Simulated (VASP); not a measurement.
# Ga3Ni2 (P-3m1) in VASP: a series of runs

Ga3Ni2 is run at these levels: PBEsol; tasks: single point.

All numbers are computed with VASP 6.6.1; they aren't measurements. Logs are shortened: lines on timing, memory, paths and dates and some standing lists are left out, and cuts for length are marked.

## 1. The cell of the first run

Symmetry: P-3m1, No. 164, trigonal system. The conventional cell has a = 3.831 Å, b = 3.831 Å, c = 4.674 Å, α = 90.00°, β = 90.00°, γ = 120.00°. Ga (site symmetry -3m) has 6 Ni at 2.31 Å and 6 Ga at 2.78 Å within 3.1 Å. Ga (site symmetry 3m) has 5 Ni at 2.31 to 2.43 Å and 6 Ga at 2.57 to 2.78 Å within 3.1 Å. Within 3.1 Å of Ni (site symmetry 3m) lie 8 Ga at 2.31 to 2.43 Å and 3 Ni at 2.59 Å.

## 2. Single point, PBEsol (11.88 Å³/atom)

Input file INCAR:

```
ALGO     = Fast           # electronic algorithm
EDIFF    = 1E-6           # SCF threshold, eV
ENCUT    = 520            # plane-wave cutoff, eV
GGA      = PS             # functional
ISIF     = 2              # what is computed and relaxed
ISMEAR   = 0              # smearing method
LASPH    = T              # aspherical terms in the spheres
LCHARG   = F              # write CHGCAR
LREAL    = F              # projectors in reciprocal space
LWAVE    = F              # write WAVECAR
NBANDS   = 38             # bands
NELM     = 80             # most SCF steps
PREC     = Accurate       # precision mode
SIGMA    = 0.1            # smearing width, eV
```

Input file KPOINTS:

```
k-points
0
Gamma
  12 12 8
```

Input file POSCAR:

```
Ga3Ni2
1.0
    3.8306589714      0.0000000000      0.0000000000
   -1.9153294857      3.3174479825      0.0000000000
    0.0000000000      0.0000000000      4.6738689999
Ga Ni
3 2
Direct
    0.0000000000      0.0000000000      0.0000000000
    0.3333333333      0.6666666667      0.6395896721
    0.6666666667      0.3333333333      0.3604103279
    0.3333333333      0.6666666667      0.1449421788
    0.6666666667      0.3333333333      0.8550578212
```

Potentials or basis: VASP PAW PBE potentials, release 64 (Ga_d, Ni).

Run with:

```console
cat potpaw_PBE.64/Ga_d/POTCAR potpaw_PBE.64/Ni/POTCAR > POTCAR
mpirun -np 1 vasp_std > vasp.out
```

OUTCAR:

```text
EDIFF = 1E-6
   ENCUT = 520
   GGA = PS
   ISIF = 2
   ISMEAR = 0
   LASPH = T
   LREAL = F
   NELM = 80
   PREC = Accurate

 ion  position               nearest neighbor table
   1  0.000  0.000  0.000-   4 2.31   5 2.31   5 2.31   4 2.31   5 2.31   4 2.31   2 2.78   3 2.78
                             2 2.78   3 2.78   3 2.78   2 2.78
   2  0.333  0.667  0.640-   4 2.31   4 2.36   5 2.43   5 2.43   5 2.43   3 2.57   3 2.57   3 2.57
                             1 2.78   1 2.78   1 2.78
   3  0.667  0.333  0.360-   5 2.31   5 2.36   4 2.43   4 2.43   4 2.43   2 2.57   2 2.57   2 2.57
                             1 2.78   1 2.78   1 2.78
   4  0.333  0.667  0.145-   2 2.31   1 2.31   1 2.31   1 2.31   2 2.36   3 2.43   3 2.43   3 2.43
                             5 2.59   5 2.59   5 2.59
   5  0.667  0.333  0.855-   3 2.31   1 2.31   1 2.31   1 2.31   3 2.36   2 2.43   2 2.43   2 2.43
                             4 2.59   4 2.59   4 2.59

  LATTYP: Found a hexagonal cell.
 ALAT       =     3.8306589714
 C/A-ratio  =     1.2201214033

  Lattice vectors:

 A1 = (   3.8306589714,   0.0000000000,   0.0000000000)
 A2 = (  -1.9153294857,   3.3174479825,   0.0000000000)
 A3 = (   0.0000000000,   0.0000000000,   4.6738689999)

Analysis of symmetry for initial positions (statically):
=====================================================================
 Subroutine PRICEL returns:
 Original cell was already a primitive cell.

 Routine SETGRP: Setting up the symmetry group for a
 hexagonal supercell.

 Subroutine GETGRP returns: Found 12 space group operations
 (whereof 12 operations were pure point group operations)
 out of a pool of 24 trial point group operations.

The static configuration has the point symmetry D_3d.

Analysis of symmetry for dynamics (positions and initial velocities):
=====================================================================
 Subroutine PRICEL returns:
 Original cell was already a primitive cell.

 Routine SETGRP: Setting up the symmetry group for a
 hexagonal supercell.

 Subroutine GETGRP returns: Found 12 space group operations
 (whereof 12 operations were pure point group operations)
 out of a pool of 24 trial point group operations.

The dynamic configuration has the point symmetry D_3d.

 Subroutine INISYM returns: Found 12 space group operations
 (whereof 12 operations are pure point group operations),
 and found     1 'primitive' translations

----------------------------------------------------------------------------------------

                                     Primitive cell

  volume of cell :      59.3956

  direct lattice vectors                    reciprocal lattice vectors
     3.830658971  0.000000000  0.000000000     0.261051690  0.150718264  0.000000000
    -1.915329486  3.317447983  0.000000000     0.000000000  0.301436527  0.000000000
     0.000000000  0.000000000  4.673869000     0.000000000  0.000000000  0.213955505

  length of vectors
     3.830658971  3.830658971  4.673869000     0.301436528  0.301436527  0.213955505

  position of ions in fractional coordinates (direct lattice)
     0.000000000  0.000000000  0.000000000
     0.333333333  0.666666667  0.639589672
     0.666666667  0.333333333  0.360410328
     0.333333333  0.666666667  0.144942179
     0.666666667  0.333333333  0.855057821

  ion indices of the primitive-cell ions
   primitive index   ion index
                 1           1
                 2           2
                 3           3
                 4           4
                 5           5

----------------------------------------------------------------------------------------

 KPOINTS: k-points

Automatic generation of k-mesh.
 Grid dimensions read from file:
 generate k-points for:   12   12    8

 Generating k-lattice:

  Cartesian coordinates                     Fractional coordinates (reciprocal lattice)
     0.021754308  0.012559855  0.000000000     0.083333333  0.000000000  0.000000000
     0.000000000  0.025119711  0.000000000     0.000000000  0.083333333  0.000000000
     0.000000000  0.000000000  0.026744438     0.000000000  0.000000000  0.125000000

  Length of vectors
     0.025119711  0.025119711  0.026744438

  Shift w.r.t. Gamma in fractional coordinates (k-lattice)
     0.000000000  0.000000000  0.000000000

 Subroutine IBZKPT returns following result:
 ===========================================

 Found    131 irreducible k-points:

 Following reciprocal coordinates:
            Coordinates               Weight
  0.000000  0.000000  0.000000      1.000000
  0.083333  0.000000  0.000000      6.000000
  0.166667 -0.000000  0.000000      6.000000
  0.250000  0.000000  0.000000      6.000000
  0.333333 -0.000000  0.000000      6.000000
  0.416667  0.000000  0.000000      6.000000
[... 16 lines left out ...]
  0.166667 -0.000000  0.125000      6.000000
  0.000000  0.166667  0.125000      6.000000
 [... further k-points ...]
   k-points           NKPTS =    131   k-points in BZ     NKDIM =    131   number of bands    NBANDS=     38
   number of dos      NEDOS =    301   number of ions     NIONS =      5
   total plane-waves  NPLWV =  28224
   dimension x,y,z NGX =    28 NGY =   28 NGZ =   36
   dimension x,y,z NGXF=    56 NGYF=   56 NGZF=   72
   ions per type =               3   2
   NGX,Y,Z   is equivalent  to a cutoff of  12.15, 12.15, 12.80 a.u.
   NGXF,Y,Z  is equivalent  to a cutoff of  24.30, 24.30, 25.61 a.u.
 SYSTEM =  unknown system
   PREC   = accura    normal or accurate (medium, high low for compatibility)
   ISTART =      0    job   : 0-new  1-cont  2-samecut
   ICHARG =      2    charge: 1-file 2-atom 10-const
   ISPIN  =      1    spin polarized calculation?
   LNONCOLLINEAR =      F non collinear calculations
   LSORBIT =      F    spin-orbit coupling
   LASPH  =      T    aspherical Exc in radial PAW
   ENCUT  =  520.0 eV  38.22 Ry    6.18 a.u.   7.12  7.12  8.69*2*pi/ulx,y,z
   NELM   =     80;   NELMIN=  2; NELMDL= -5     # of ELM steps
   EDIFF  = 0.1E-05   stopping-criterion for ELM
   LREAL  =      F    real-space projection
   EDIFFG = 0.1E-04   stopping-criterion for IOM
   NSW    =      0    number of steps for IOM
   IBRION =     -1    ionic relax: 0-MD 1-quasi-New 2-CG
   NFREE  =      0    steps in history (QN), initial steepest desc. (CG)
   ISIF   =      2    stress and relaxation
   ISYM   =      2    0-nonsym 1-usesym 2-fastsym
   POTIM  = 0.5000    time-step for ionic-motion
   TEBEG  =    0.0;   TEEND  =   0.0 temperature during run
   PSTRESS=    0.0 pullay stress
   NELECT =      59.0000    total number of electrons
   NUPDOWN=      -1.0000    fix difference up-down
   EMIN   =  10.00;   EMAX   =-10.00  energy-range for DOS
   EFERMI =   0.00;   METHOD = LEGACY
   ISMEAR =     0;   SIGMA  =   0.10  broadening in eV -4-tet -1-fermi 0-gaus
   EFERMI_NEDOS =   21; number of points for ismear=-14 and -15
   IALGO  =     68    algorithm
   IMIX   =      4    mixing-type and parameters
     AMIX     =   0.40;   BMIX     =  1.00
     AMIX_MAG =   1.60;   BMIX_MAG =  1.00
  volume/ion in A,a.u.               =      11.88        80.16
  Fermi-wavevector in a.u.,A,eV,Ry     =   1.633456  3.086784 36.302774  2.668179
  Thomas-Fermi vector in A             =   2.725258
   LORBIT       =      0    0 simple, 1 ext, 2 COOP (PROOUT), +10 PAW based schemes
   GGA     = PS    functional components
   LHFCALC =     F    Hartree Fock is set to
   AEXX    =    0.0000 exact exchange contribution
   IVDW    =     0    specifies the selected vdW correction
   LEPSILON=     F    determine dielectric tensor
   LRPA    =     F    only Hartree local field effects (RPA)
 non-spin polarized calculation
 RMM-DIIS sequential band-by-band and
 Gauss-broadening in eV      SIGMA  =   0.10
  energy-cutoff  :      520.00
  volume of cell :       59.40
 maximum number of plane-waves:      1620
   NGX = 15   NGY = 15   NGZ = 17

 number of electron      58.9999990 magnetization

 Free energy of the ion-electron system (eV)
  ---------------------------------------------------
  ext. energy  EPLUGINS =         0.00000000
  ---------------------------------------------------
  free energy    TOTEN  =       -24.05267400 eV

  energy without entropy =      -24.04538784  energy(sigma->0) =      -24.04903092

 E-fermi :   9.5337     XC(G=0): -13.2648

 val. band max:        9.5320158954   @ k =   0.1667   0.1667   0.5000
 cond. band min:       9.5433197886   @ k =   0.2500   0.0000   0.2500
 fundamental gap:      0.0113038932
 Fermi energy:         9.5336577740

 k-point     1 :       0.0000    0.0000    0.0000
  band No.  band energies     occupation
      1      -5.7899      2.00000
      2      -5.7899      2.00000
      3      -5.5850      2.00000
      4      -5.5818      2.00000
      5      -5.5424      2.00000
      6      -5.5424      2.00000
[... 30 lines left out ...]
     37      16.5726      0.00000
     38      18.3372      0.00000

 k-point     2 :       0.0833    0.0000    0.0000
  band No.  band energies     occupation
      1      -5.7832      2.00000
      2      -5.7768      2.00000
      3      -5.6065      2.00000
      4      -5.5931      2.00000
      5      -5.5444      2.00000
      6      -5.5228      2.00000
[... 30 lines left out ...]
     37      16.5165      0.00000
     38      17.4390      0.00000

 k-point     3 :       0.1667   -0.0000    0.0000
  band No.  band energies     occupation
      1      -5.7637      2.00000
      2      -5.7393      2.00000
      3      -5.6459      2.00000
      4      -5.5963      2.00000
      5      -5.5385      2.00000
      6      -5.4926      2.00000
[... 30 lines left out ...]
     37      16.4149      0.00000
[... 781 lines left out ...]
 k-point    23 :       0.1667   -0.0000    0.1250
  band No.  band energies     occupation
      1      -5.7728      2.00000
      2      -5.7147      2.00000
      3      -5.6214      2.00000
      4      -5.6035      2.00000
      5      -5.5734      2.00000
      6      -5.5192      2.00000
[... 30 lines left out ...]
     37      17.2573      0.00000
     38      17.2817      0.00000

 k-point    24 :       0.0000    0.1667    0.1250
  band No.  band energies     occupation
      1      -5.7470      2.00000
      2      -5.7327      2.00000
      3      -5.6690      2.00000
      4      -5.5545      2.00000
      5      -5.5341      2.00000
      6      -5.5288      2.00000
[... 30 lines left out ...]
     37      16.1353      0.00000
     38      16.8944      0.00000

 [... further k-points ...]

------------------------ aborting loop because EDIFF is reached ----------------------------------------

  FORCE on cell =-STRESS in cart. coord.  units (eV):
  Direction    XX          YY          ZZ          XY          YZ          ZX
  --------------------------------------------------------------------------------------
  -------------------------------------------------------------------------------------
  Total        9.3182192      9.3182192      9.3431954      0.0000000     -0.0000000      0.0000000
  in kB      251.3560570    251.3560570    252.0297847      0.0000000     -0.0000000      0.0000000
  external PRESSURE =     251.5806329 kB  Pullay stress =       0.0000000 kB

 VOLUME and BASIS-vectors are now :
 -----------------------------------------------------------------------------
  energy-cutoff  :      520.00
  volume of cell :       59.40
      direct lattice vectors                 reciprocal lattice vectors
     3.830658971  0.000000000  0.000000000     0.261051690  0.150718264  0.000000000
    -1.915329486  3.317447983  0.000000000     0.000000000  0.301436527  0.000000000
     0.000000000  0.000000000  4.673869000     0.000000000  0.000000000  0.213955505

 POSITION                                       TOTAL-FORCE (eV/Angst)
 -----------------------------------------------------------------------------------
      0.00000      0.00000      0.00000         0.000000      0.000000      0.000000
     -0.00000      2.21163      2.98936        -0.000000     -0.000000     -0.002092
      1.91533      1.10582      1.68451        -0.000000      0.000000      0.002092
     -0.00000      2.21163      0.67744        -0.000000      0.000000      0.012016
      1.91533      1.10582      3.99643         0.000000      0.000000     -0.012016
 -----------------------------------------------------------------------------------
    total drift:                                0.000000      0.000000      0.000000

  FREE ENERGIE OF THE ION-ELECTRON SYSTEM (eV)
  ---------------------------------------------------
  free  energy   TOTEN  =       -24.0526739973 eV

  energy  without entropy=      -24.0453878449  energy(sigma->0) =      -24.04903092
```

Run time: 4.3 min. Hardware: 1 thread of Intel Xeon Platinum 8488C (Sapphire Rapids), shared host; peak memory 0.34 GiB.

Results:

```
Free energy            : -24.0527 eV
Pressure               : 25.2 GPa
Largest force          : 0.012 eV/Å
Band gap on the k mesh : zero (an odd number of electrons rules out a gap without spin polarisation)
```

Forces in eV/Å, atoms in the order of the input:
```
Ga   0.000  0.000  0.000
Ga   0.000  0.000 -0.002
Ga   0.000  0.000  0.002
Ni   0.000  0.000  0.012
Ni   0.000  0.000 -0.012
```

Caveat: the cell stands under pressure; the PAW data sets were made with another functional, which shifts forces and pressure a little.

## 3. Single point, PBEsol (12.28 Å³/atom)

This run uses another cell than the first one, of 12.28 Å³/atom.

Input file INCAR:

```
PREC = Accurate
ENCUT = 520
EDIFF = 1E-6
ISMEAR = 0
SIGMA = 0.1
LREAL = False
LASPH = True
NELM = 80
ALGO = Fast
ISIF = 2
LWAVE = False
LCHARG = False
GGA = PS
NBANDS = 38
```

Input file KPOINTS:

```
Automatic mesh
0
Gamma
  12 12 8
```

Input file POSCAR:

```
Ga3Ni2
1.0
    3.8765313069      0.0000000000      0.0000000000
   -1.9382656534      3.3571745903      0.0000000000
    0.0000000000      0.0000000000      4.7194962449
Ga Ni
3 2
Direct
    0.0000000000      0.0000000000      0.0000000000
    0.3333333333      0.6666666667      0.6397592462
    0.6666666667      0.3333333333      0.3602407538
    0.3333333333      0.6666666667      0.1442086550
    0.6666666667      0.3333333333      0.8557913450
```

Potentials or basis: VASP PAW PBE potentials, release 64 (Ga_d, Ni).

Run with:

```console
cat potpaw_PBE.64/Ga_d/POTCAR potpaw_PBE.64/Ni/POTCAR > POTCAR
mpirun -np 1 vasp_std > vasp.out
```

It took 5.7 min on 1 thread of Intel Xeon Platinum 8488C (Sapphire Rapids), shared host; peak memory 0.36 GiB.

It converged, with:

* Free energy: -24.3178 eV
* Pressure: 17.2 GPa
* Largest force: 0.011 eV/Å
* Band gap on the k mesh: zero (an odd number of electrons rules out a gap without spin polarisation)

Forces on the atoms (eV/Å):
```
Ga   0.000  0.000  0.000
Ga   0.000  0.000 -0.002
Ga   0.000  0.000  0.002
Ni   0.000  0.000  0.011
Ni   0.000  0.000 -0.011
```

Levels at points of the mesh, in eV from the Fermi level:
| k point | band 26 | band 27 | band 28 | band 29 | band 30 | band 31 | band 32 | band 33 | band 34 | band 35 |
| --- | --- | --- | --- | --- | --- | --- | --- | --- | --- | --- |
| (0.00, 0.00, 0.00) | -1.75 | -1.51 | -1.19 | 1.58 | 1.58 | 3.61 | 3.61 | 3.71 | 4.07 | 6.82 |
| (0.50, 0.00, 0.00) | -2.40 | -2.05 | -1.69 | -1.64 | -1.44 | 1.38 | 1.48 | 3.42 | 5.88 | 5.90 |
| (0.00, 0.00, 0.50) | -1.89 | -1.89 | 2.47 | 2.93 | 2.93 | 3.89 | 4.36 | 4.36 | 4.42 | 4.42 |
| (0.50, 0.00, 0.50) | -2.09 | -1.81 | -1.76 | -1.18 | -0.29 | 1.52 | 2.02 | 3.35 | 7.17 | 7.81 |

Caveat: the cell stands under pressure; the PAW data sets were made with another functional, which shifts forces and pressure a little.

[end of part 1 of 2]

The gap in the log of VASP goes by the Fermi energy; the results here count the filled bands.